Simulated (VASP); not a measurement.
# CoPdO2: structure and properties in VASP, part 4 of 5

What structure and properties does AM05 + U give CoPdO2, and how near are they to the measured ones? The start is a computed cell from the Materials Project.

VASP 6.6.1, plane waves and PAW; the level of theory is named at each step.

Still holding for the runs below: The cell holds one magnetic atom, so no antiferromagnetic order fits into it.

So far. Step 6 (Full relaxation (AM05 + U)): It ends with a largest force of 0.009 eV/Å and a pressure of -0.01 GPa. Step 7 (Second relaxation): It ends with a largest force of 0.009 eV/Å and a pressure of 0.07 GPa. The volume moved by under 0.01 %: the run met its threshold at the first step. The relaxed cell has a = 2.904, c = 17.713 Å (conventional setting).

## (8) Density, ELF and potential (AM05 + U)

Level of this step: AM05, DFT+U (Co d 4 eV), spin-polarised from a ferromagnetic start (one magnetic atom a cell); plane waves and PAW (Co, Pd, O) (VASP).

A single point on the relaxed cell gives a clean self-consistent state, with density, ELF and potential written out.

INCAR reads:

```
SYSTEM = CoPdO2
PREC = Accurate
ENCUT = 520
EDIFF = 1E-06
NELM = 100
ISMEAR = 0
SIGMA = 0.05
LREAL = .FALSE.
ALGO = Normal
GGA = AM
NBANDS = 25
ISPIN = 2
MAGMOM = 2 0 0 0
LDAU = .TRUE.
LDAUTYPE = 2
LDAUL = 2 -1 -1
LDAUU = 4 0 0
LDAUJ = 0 0 0
LDAUPRINT = 1
LASPH = .TRUE.
LMAXMIX = 4
LORBIT = 11
LWAVE = .FALSE.
LCHARG = .TRUE.
ISIF = 2
LELF = .TRUE.
LVHAR = .TRUE.
```

POSCAR reads:

```
CoPdO2
1.0
    1.4520128731      0.8383200231      5.9041707492
   -1.4520128731      0.8383200231      5.9041707492
    0.0000000000     -1.6766400463      5.9041707492
Co Pd O
1 1 2
Direct
    0.5000000000      0.5000000000      0.5000000000
    0.0000000000      0.0000000000      0.0000000000
    0.8898373176      0.8898373176      0.8898373176
    0.1101626824      0.1101626824      0.1101626824
```

KPOINTS reads:

```
Automatic mesh
0
Gamma
11 11 11
0 0 0
```

Potentials, in the order of the species: Co, Pd and O (PBE family, release 64).

The run is started by

```sh
mpirun -np 8 vasp_std
```

The program printed:

```text
[banner, memory and clock lines left out]
running    8 mpi-ranks, on    1 nodes
 distrk:  each k-point on    8 cores,    1 groups
 distr:  one band on    1 cores,    8 groups

 POSCAR found type information on POSCAR CoPdO
 POSCAR found :  3 types and       4 ions
 [... a notice as in an earlier step ...]

 [... a notice as in an earlier step ...]

 LDA part: xc-table for (Slater+PW92), standard interpolation
|                                                                             |
|           W    W    AA    RRRRR   N    N  II  N    N   GGGG   !!!           |
|           W    W   A  A   R    R  NN   N  II  NN   N  G    G  !!!           |
|           W    W  A    A  R    R  N N  N  II  N N  N  G       !!!           |
|           W WW W  AAAAAA  RRRRR   N  N N  II  N  N N  G  GGG   !            |
|           WW  WW  A    A  R   R   N   NN  II  N   NN  G    G                |
|           W    W  A    A  R    R  N    N  II  N    N   GGGG   !!!           |
|                                                                             |
|     The number of bands has been changed from the values supplied in        |
|     The orbitals not found in the WAVECAR file will be initialized with     |
|     random numbers, which is usually adequate. For correlated               |
|     calculations, however, you should redo the groundstate calculation.     |
|     I found NBANDS = 25. Now, NBANDS = 32.                                  |
|                                                                             |

 POSCAR, INCAR and KPOINTS ok, starting setup
 FFT: planning ... GRIDC
 FFT: planning ... GRID_SOFT
 FFT: planning ... GRID
 WAVECAR not read
 entering main loop
       N       E                     dE             d eps       ncg     rms          rms(c)
DAV:   1     0.236657759205E+03    0.23666E+03   -0.13819E+04 18848   0.106E+03
DAV:   2    -0.970998950604E+01   -0.24637E+03   -0.22005E+03 19456   0.282E+02
DAV:   3    -0.276401165749E+02   -0.17930E+02   -0.17094E+02 22528   0.804E+01
DAV:   4    -0.278997121359E+02   -0.25960E+00   -0.25922E+00 21544   0.957E+00
DAV:   5    -0.279052355328E+02   -0.55234E-02   -0.55231E-02 25488   0.138E+00    0.338E+01
DAV:   6    -0.337422789624E+02   -0.58370E+01   -0.11188E+02 22624   0.116E+02    0.630E+01
DAV:   7    -0.236033231152E+02    0.10139E+02   -0.28431E+01 23016   0.703E+01    0.154E+01
DAV:   8    -0.237836790945E+02   -0.18036E+00   -0.71695E+00 22728   0.227E+01    0.156E+01
DAV:   9    -0.232518501469E+02    0.53183E+00   -0.69174E+00 25536   0.222E+01    0.749E+00
DAV:  10    -0.234835421171E+02   -0.23169E+00   -0.57291E-01 26040   0.102E+01    0.444E+00
DAV:  11    -0.235531294603E+02   -0.69587E-01   -0.87207E-02 24344   0.220E+00    0.354E+00
DAV:  12    -0.236557241980E+02   -0.10259E+00   -0.83597E-02 24072   0.347E+00    0.193E+00
DAV:  13    -0.237033459392E+02   -0.47622E-01   -0.26290E-02 25696   0.190E+00    0.101E+00
DAV:  14    -0.237192370978E+02   -0.15891E-01   -0.14835E-02 24896   0.133E+00    0.454E-01
DAV:  15    -0.237205282940E+02   -0.12912E-02   -0.28071E-03 23792   0.636E-01    0.265E-01
DAV:  16    -0.237213292644E+02   -0.80097E-03   -0.13987E-03 24896   0.404E-01    0.104E-01
DAV:  17    -0.237214155234E+02   -0.86259E-04   -0.16974E-04 24312   0.171E-01    0.501E-02
DAV:  18    -0.237214494001E+02   -0.33877E-04   -0.60414E-05 26288   0.834E-02    0.334E-02
DAV:  19    -0.237214577860E+02   -0.83859E-05   -0.20380E-05 25248   0.590E-02    0.268E-02
DAV:  20    -0.237214625121E+02   -0.47261E-05   -0.45393E-06 22736   0.300E-02    0.666E-03
DAV:  21    -0.237214631987E+02   -0.68660E-06   -0.92035E-07 16256   0.117E-02
   1 F= -.23721463E+02 E0= -.23720751E+02  d E =-.142352E-02  mag=     1.9921
```

Run time: 6 min. Hardware: 8 MPI ranks of Intel Xeon Platinum 8488C (Sapphire Rapids), shared host; peak memory 2 GiB.

Parts of OUTCAR (step 8):

```text
   k-points           NKPTS =    146   k-points in BZ     NKDIM =    146   number of bands    NBANDS=     32

   NELECT =      31.0000    total number of electrons

atom =   1  type =  1  l = 2

 onsite density matrix

spin component  1

  0.9374 -0.0000  0.0000  0.0359 -0.0000
 -0.0000  0.9305 -0.0000 -0.0000  0.0359
  0.0000 -0.0000  0.9772 -0.0000 -0.0000
  0.0359 -0.0000 -0.0000  0.9305  0.0000
 -0.0000  0.0359 -0.0000  0.0000  0.9374

spin component  2

  0.6276  0.0000 -0.0000  0.3411  0.0000
  0.0000  0.6118 -0.0000  0.0000  0.3411
 -0.0000 -0.0000  0.0546  0.0000 -0.0000
  0.3411  0.0000  0.0000  0.6118 -0.0000
  0.0000  0.3411 -0.0000 -0.0000  0.6276

 occupancies and eigenvectors

  o =  0.0546  v =  0.0000  0.0000  0.0000  0.0000  0.0000 -0.0000  0.0000 -1.0000  0.0000 -0.0000      0.0000  0.0000  0.0000  0.0000  0.0000  0.0000  0.0000  0.0000  0.0000  0.0000
  o =  0.2785  v =  0.0000  0.0000  0.0000  0.0000  0.0000  0.0000 -0.7152 -0.0000 -0.0000  0.6989      0.0000  0.0000  0.0000  0.0000  0.0000  0.0000  0.0000  0.0000  0.0000  0.0000
  o =  0.2785  v =  0.0000  0.0000  0.0000  0.0000  0.0000 -0.6989 -0.0000 -0.0000  0.7152  0.0000      0.0000  0.0000  0.0000  0.0000  0.0000  0.0000  0.0000  0.0000  0.0000  0.0000
  o =  0.8979  v =  0.0000  0.7402 -0.0000 -0.0000 -0.6724  0.0000  0.0000  0.0000  0.0000  0.0000      0.0000  0.0000  0.0000  0.0000  0.0000  0.0000  0.0000  0.0000  0.0000  0.0000
  o =  0.8979  v =  0.6724  0.0000 -0.0000 -0.7402  0.0000  0.0000  0.0000  0.0000  0.0000  0.0000      0.0000  0.0000  0.0000  0.0000  0.0000  0.0000  0.0000  0.0000  0.0000  0.0000
  o =  0.9609  v =  0.0000  0.0000  0.0000  0.0000  0.0000  0.0000  0.6989 -0.0000  0.0000  0.7152      0.0000  0.0000  0.0000  0.0000  0.0000  0.0000  0.0000  0.0000  0.0000  0.0000
  o =  0.9609  v =  0.0000  0.0000  0.0000  0.0000  0.0000 -0.7152  0.0000 -0.0000 -0.6989  0.0000      0.0000  0.0000  0.0000  0.0000  0.0000  0.0000  0.0000  0.0000  0.0000  0.0000
  o =  0.9699  v =  0.0000 -0.6724 -0.0000 -0.0000 -0.7402  0.0000  0.0000  0.0000  0.0000  0.0000      0.0000  0.0000  0.0000  0.0000  0.0000  0.0000  0.0000  0.0000  0.0000  0.0000
  o =  0.9699  v = -0.7402  0.0000 -0.0000 -0.6724  0.0000  0.0000  0.0000  0.0000  0.0000  0.0000      0.0000  0.0000  0.0000  0.0000  0.0000  0.0000  0.0000  0.0000  0.0000  0.0000
  o =  0.9772  v =  0.0000 -0.0000  1.0000 -0.0000 -0.0000  0.0000  0.0000  0.0000  0.0000  0.0000      0.0000  0.0000  0.0000  0.0000  0.0000  0.0000  0.0000  0.0000  0.0000  0.0000

 E-fermi :   6.9384

 spin component 1
 k-point     1 :       0.0000    0.0000    0.0000
  band No.  band energies     occupation
    ...
     12       4.5909      1.00000
     13       4.7783      1.00000
     14       4.7783      1.00000
     15       5.0290      1.00000
     16       5.0290      1.00000
     17       8.0090      0.00000
     18       8.0090      0.00000
     19      10.2901      0.00000
     20      13.3080      0.00000
     21      16.0003      0.00000
    ...

 k-point     2 :       0.0909    0.0000   -0.0000
  band No.  band energies     occupation
    ...
     12       4.6254      1.00000
     13       4.6471      1.00000
     14       4.7329      1.00000
     15       4.8557      1.00000
     16       5.2375      1.00000
     17       7.8061      0.00000
     18       7.9210      0.00000
     19      10.4605      0.00000
     20      13.7033      0.00000
     21      16.1877      0.00000
    ...

  Total        0.0350036      0.0350036     -0.0083275      0.0000000      0.0000000      0.0000000
  in kB        1.3005660      1.3005660     -0.3094086      0.0000000      0.0000000      0.0000000
  external PRESSURE =       0.7639078 kB  Pullay stress =       0.0000000 kB

 POSITION                                       TOTAL-FORCE (eV/Angst)
 -----------------------------------------------------------------------------------
      0.00000     -0.00000      8.85626         0.000000      0.000000      0.000000
      0.00000      0.00000      0.00000         0.000000     -0.000000      0.000000
      0.00000     -0.00000     15.76125         0.000000     -0.000000      0.009215
      0.00000     -0.00000      1.95126         0.000000      0.000000     -0.009215
 -----------------------------------------------------------------------------------
    total drift:                               -0.000000     -0.000000     -0.000000

  FREE ENERGIE OF THE ION-ELECTRON SYSTEM (eV)
  ---------------------------------------------------
  free  energy   TOTEN  =       -23.7214631987 eV

  energy  without entropy=      -23.7200396746  energy(sigma->0) =      -23.72075144

[... 10 parts as in an earlier step ...]

[... 12 further parts left out ...]
```

With spin, VASP writes an ELF for each channel.

Numbers from this step:

```yaml
scf_cycles: 21
bands: 32
pressure: 0.07639 GPa
```

Valence electrons inside each PAW sphere by angular momentum. Sphere charges, by row:

| atom | s (e) | p (e) | d (e) | tot (e) |
| --- | --- | --- | --- | --- |
| Co1 | 0.403 | 0.59 | 7.214 | 8.206 |
| Pd2 | 0.472 | 0.503 | 8.426 | 9.401 |
| O3 | 1.563 | 3.427 | 0 | 4.99 |
| O4 | 1.563 | 3.427 | 0 | 4.99 |

Spin density in the ac plane of the conventional cell at fractional y = 0.000, with atoms of Co and Pd and O within 0.2 Å of it.

Ten even steps from '0' (-0.1 e/Å³) to '9' (2.4 e/Å³), each cell a mean:
```
00000000000000
00000000000000
00000000000000
00000000000000
00000000000000
00000000000000
00000000000000
00000000000000
00000000000000
00000000000000
11000000000001
97410000000258
75310000000136
00000000000000
00000000000000
00000000000000
00000000000000
00000000000000
00000000000000
00000000000000
00000000000000
00000000000000
00000000000000
00000000000000
```
Columns run along a (2.9 Å), rows up along c (17.7 Å), edges of the conventional cell, whose origin can differ from the input's. Atoms in or near the plane, at fractional coordinates: Co at (0.00, 0.50), Pd at (0.00, 0.00), O at (0.00, 0.89), O at (0.00, 0.11).

ELF of up spins in the ac plane of the conventional cell at fractional y = 0.000, with atoms of Co and Pd and O within 0.2 Å of it. It is the smooth field of the valence electrons, not physical close to the nuclei.

Values, 24 rows by 14 columns, each cell a mean:
```
0.04 0.06 0.12 0.22 0.26 0.22 0.19 0.18 0.19 0.23 0.25 0.20 0.11 0.06
0.56 0.55 0.50 0.40 0.27 0.15 0.08 0.06 0.09 0.17 0.31 0.43 0.51 0.55
0.56 0.67 0.78 0.76 0.54 0.26 0.11 0.08 0.13 0.30 0.61 0.79 0.77 0.64
0.60 0.58 0.51 0.36 0.21 0.16 0.16 0.17 0.16 0.17 0.24 0.40 0.53 0.59
0.08 0.07 0.08 0.11 0.17 0.22 0.27 0.29 0.26 0.22 0.15 0.10 0.08 0.07
0.02 0.03 0.06 0.15 0.29 0.43 0.52 0.55 0.51 0.40 0.25 0.12 0.05 0.03
0.07 0.07 0.09 0.11 0.15 0.19 0.22 0.23 0.22 0.19 0.14 0.11 0.08 0.07
0.19 0.19 0.20 0.22 0.25 0.27 0.27 0.27 0.27 0.27 0.24 0.21 0.20 0.19
0.17 0.17 0.18 0.20 0.23 0.25 0.26 0.26 0.26 0.25 0.23 0.19 0.18 0.17
0.06 0.06 0.08 0.11 0.16 0.22 0.27 0.28 0.26 0.21 0.15 0.10 0.07 0.06
0.13 0.12 0.12 0.16 0.28 0.44 0.56 0.60 0.55 0.41 0.24 0.14 0.12 0.12
0.03 0.03 0.06 0.13 0.17 0.18 0.22 0.24 0.21 0.18 0.17 0.11 0.06 0.03
0.06 0.07 0.09 0.15 0.19 0.24 0.31 0.34 0.30 0.22 0.18 0.13 0.09 0.06
0.11 0.10 0.11 0.15 0.28 0.43 0.54 0.58 0.53 0.41 0.24 0.13 0.10 0.10
0.08 0.08 0.09 0.12 0.15 0.19 0.22 0.23 0.22 0.19 0.14 0.11 0.09 0.08
0.19 0.19 0.20 0.22 0.25 0.27 0.27 0.27 0.27 0.27 0.25 0.21 0.20 0.19
0.17 0.17 0.18 0.20 0.23 0.25 0.26 0.26 0.26 0.25 0.22 0.19 0.18 0.17
0.05 0.05 0.07 0.10 0.17 0.23 0.27 0.29 0.27 0.22 0.15 0.09 0.06 0.05
0.02 0.03 0.07 0.15 0.29 0.42 0.52 0.54 0.50 0.40 0.26 0.13 0.06 0.03
0.15 0.13 0.12 0.11 0.15 0.18 0.21 0.23 0.21 0.18 0.14 0.11 0.12 0.14
0.66 0.68 0.64 0.50 0.29 0.18 0.15 0.16 0.15 0.19 0.34 0.55 0.66 0.67
0.58 0.68 0.77 0.74 0.53 0.26 0.10 0.07 0.12 0.30 0.60 0.76 0.76 0.65
0.42 0.41 0.37 0.31 0.22 0.14 0.10 0.08 0.10 0.16 0.25 0.33 0.38 0.41
0.02 0.03 0.08 0.19 0.26 0.24 0.21 0.20 0.21 0.25 0.26 0.16 0.07 0.02
```
Columns run along a (2.9 Å), rows up along c (17.7 Å), edges of the conventional cell, whose origin can differ from the input's. Atoms in or near the plane, at fractional coordinates: Co at (0.00, 0.50), Pd at (0.00, 0.00), O at (0.00, 0.89), O at (0.00, 0.11).

Electrostatic potential energy in the ac plane of the conventional cell at fractional y = 0.000, with atoms of Co and Pd and O within 0.2 Å of it. With pseudopotentials it is smooth inside the atoms' cores, unlike the true potential.

Values in eV, 24 rows by 14 columns, each cell a mean:
```
-54 -51 -45 -29 -12  -2   1   2   1  -3 -16 -34 -46 -52
-20 -15  -7  -1   2   3   4   4   4   3   1  -2  -9 -17
-51 -52 -38  -9   0   2   2   2   2   2  -1 -15 -42 -52
-16 -12  -5  -2  -3  -5  -7  -8  -7  -5  -2  -2  -7 -13
  3   3   2   1  -1  -4  -6  -7  -6  -3  -1   1   2   3
  4   4   4   4   3   2   1   0   1   2   3   4   4   4
  4   4   4   3   3   2   1   1   1   2   3   3   4   4
  3   3   2   0  -4 -11 -17 -19 -16 -10  -3   1   2   3
  3   3   2   1  -2  -8 -12 -13 -11  -7  -1   1   2   3
  4   4   3   3   3   2   2   2   2   3   3   3   3   4
 -8  -6  -3  -1   1   1   1   1   1   1   1  -1  -4  -7
-56 -54 -46 -22  -8  -2   1   1   0  -3 -10 -28 -48 -55
-48 -44 -35 -16  -6  -1   1   1   0  -2  -7 -21 -37 -46
 -2  -1   0   1   2   2   1   1   2   2   2   1   0  -2
  4   4   3   3   2   2   1   1   1   2   3   3   4   4
  3   3   2   0  -4 -11 -17 -19 -16 -10  -3   1   2   3
  3   3   2   1  -2  -7 -12 -13 -11  -7  -1   1   2   3
  4   4   4   4   3   2   2   2   2   3   3   4   4   4
  4   4   4   3   2   1  -1  -1   0   1   2   3   4   4
  2   2   2   0  -2  -5  -8  -9  -7  -5  -1   1   2   2
-28 -23 -13  -3  -2  -3  -5  -5  -5  -3  -2  -5 -15 -25
-48 -47 -33  -7   1   2   3   3   3   2   0 -13 -37 -48
-20 -16 -10  -4   1   3   3   4   3   2   0  -5 -11 -17
-58 -57 -52 -37 -17  -4   1   2   1  -5 -22 -42 -53 -57
```
Columns run along a (2.9 Å; values clipped at the 3rd and 97th percentile), rows up along c (17.7 Å), edges of the conventional cell, whose origin can differ from the input's. Atoms in or near the plane, at fractional coordinates: Co at (0.00, 0.50), Pd at (0.00, 0.00), O at (0.00, 0.89), O at (0.00, 0.11).

In this run the pressure is 0.08 GPa, small enough to go on.

(Part 4 of 5 ends here.)

[Lines on the potential files, build, host, timing and source positions are cut from VASP's logs without a mark.]

[Logs are printed without paths, hosts, clocks, repeated set-up lines and the standing remarks that a program may print on its own settings, such as how far it seeks lower states.]

[Hosts, paths, dates, database ids (printed as entryN), source tags and the programs' standing remarks are cut or masked in the printed files.]

[A measured line is paired with the nearest computed mode of its activity, which favours agreement.]

[In band tables of VASP the shares of atoms and orbitals are scaled to a sum of 1 inside the atoms' spheres.]
